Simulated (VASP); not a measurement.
The system is TaF3.

```
Ta F
1.0
     3.90120    0.00000    0.00000
     0.00000    3.90120    0.00000
     0.00000    0.00000    3.90120
Ta F
1 3
Direct
  0.00000 0.00000 0.00000
  0.50000 0.00000 0.00000
  0.00000 0.50000 0.00000
  0.00000 0.00000 0.50000
```

Base run:

```yaml
Program: VASP 6.6.1
Functional: PBEsol
Potentials_or_basis: VASP PAW PBE potentials, release 64 (Ta_pv, F)
Cutoff: 520 eV
k_mesh: 5 × 5 × 5
Occupations: gaussian, width 0.05 eV
Spin: collinear spin, typed start
Starting_moments: "[2.0, 0.0, 0.0, 0.0] μB"
Hubbard_terms: Ta d U = 2.0 eV, J = 0.5 eV
```

Its results: band gap on the k mesh none (metal or under the smearing width); pressure 28.1 GPa.

Problem. The run is repeated on the same cell with these changes: spin from collinear spin, typed start to no spin polarisation; further incar settings from ALGO = Normal; EDIFF = 1e-06; NBANDS = 28 to ALGO = Fast; EDIFF = 1e-07; NBANDS = 24. What comes out?

Solution. Band gap on the k mesh none (metal or under the smearing width); pressure 23.0 GPa.

Caveats: the PAW data sets were made with another functional, which shifts forces and pressure a little; the pressure on the cell as given is tens of GPa (some runs); U without spin polarisation on a metal has little footing (some runs).

Of two timed runs behind this (PBEsol+U single point; inputs of 4 atoms), the shorter needed 13 s of wall time and the longer 23 s, on one MPI rank of AMD EPYC 9R45 (Zen 5). Launch command: `mpirun -np 1 vasp_std > vasp.out`. The hosts were shared with other jobs.
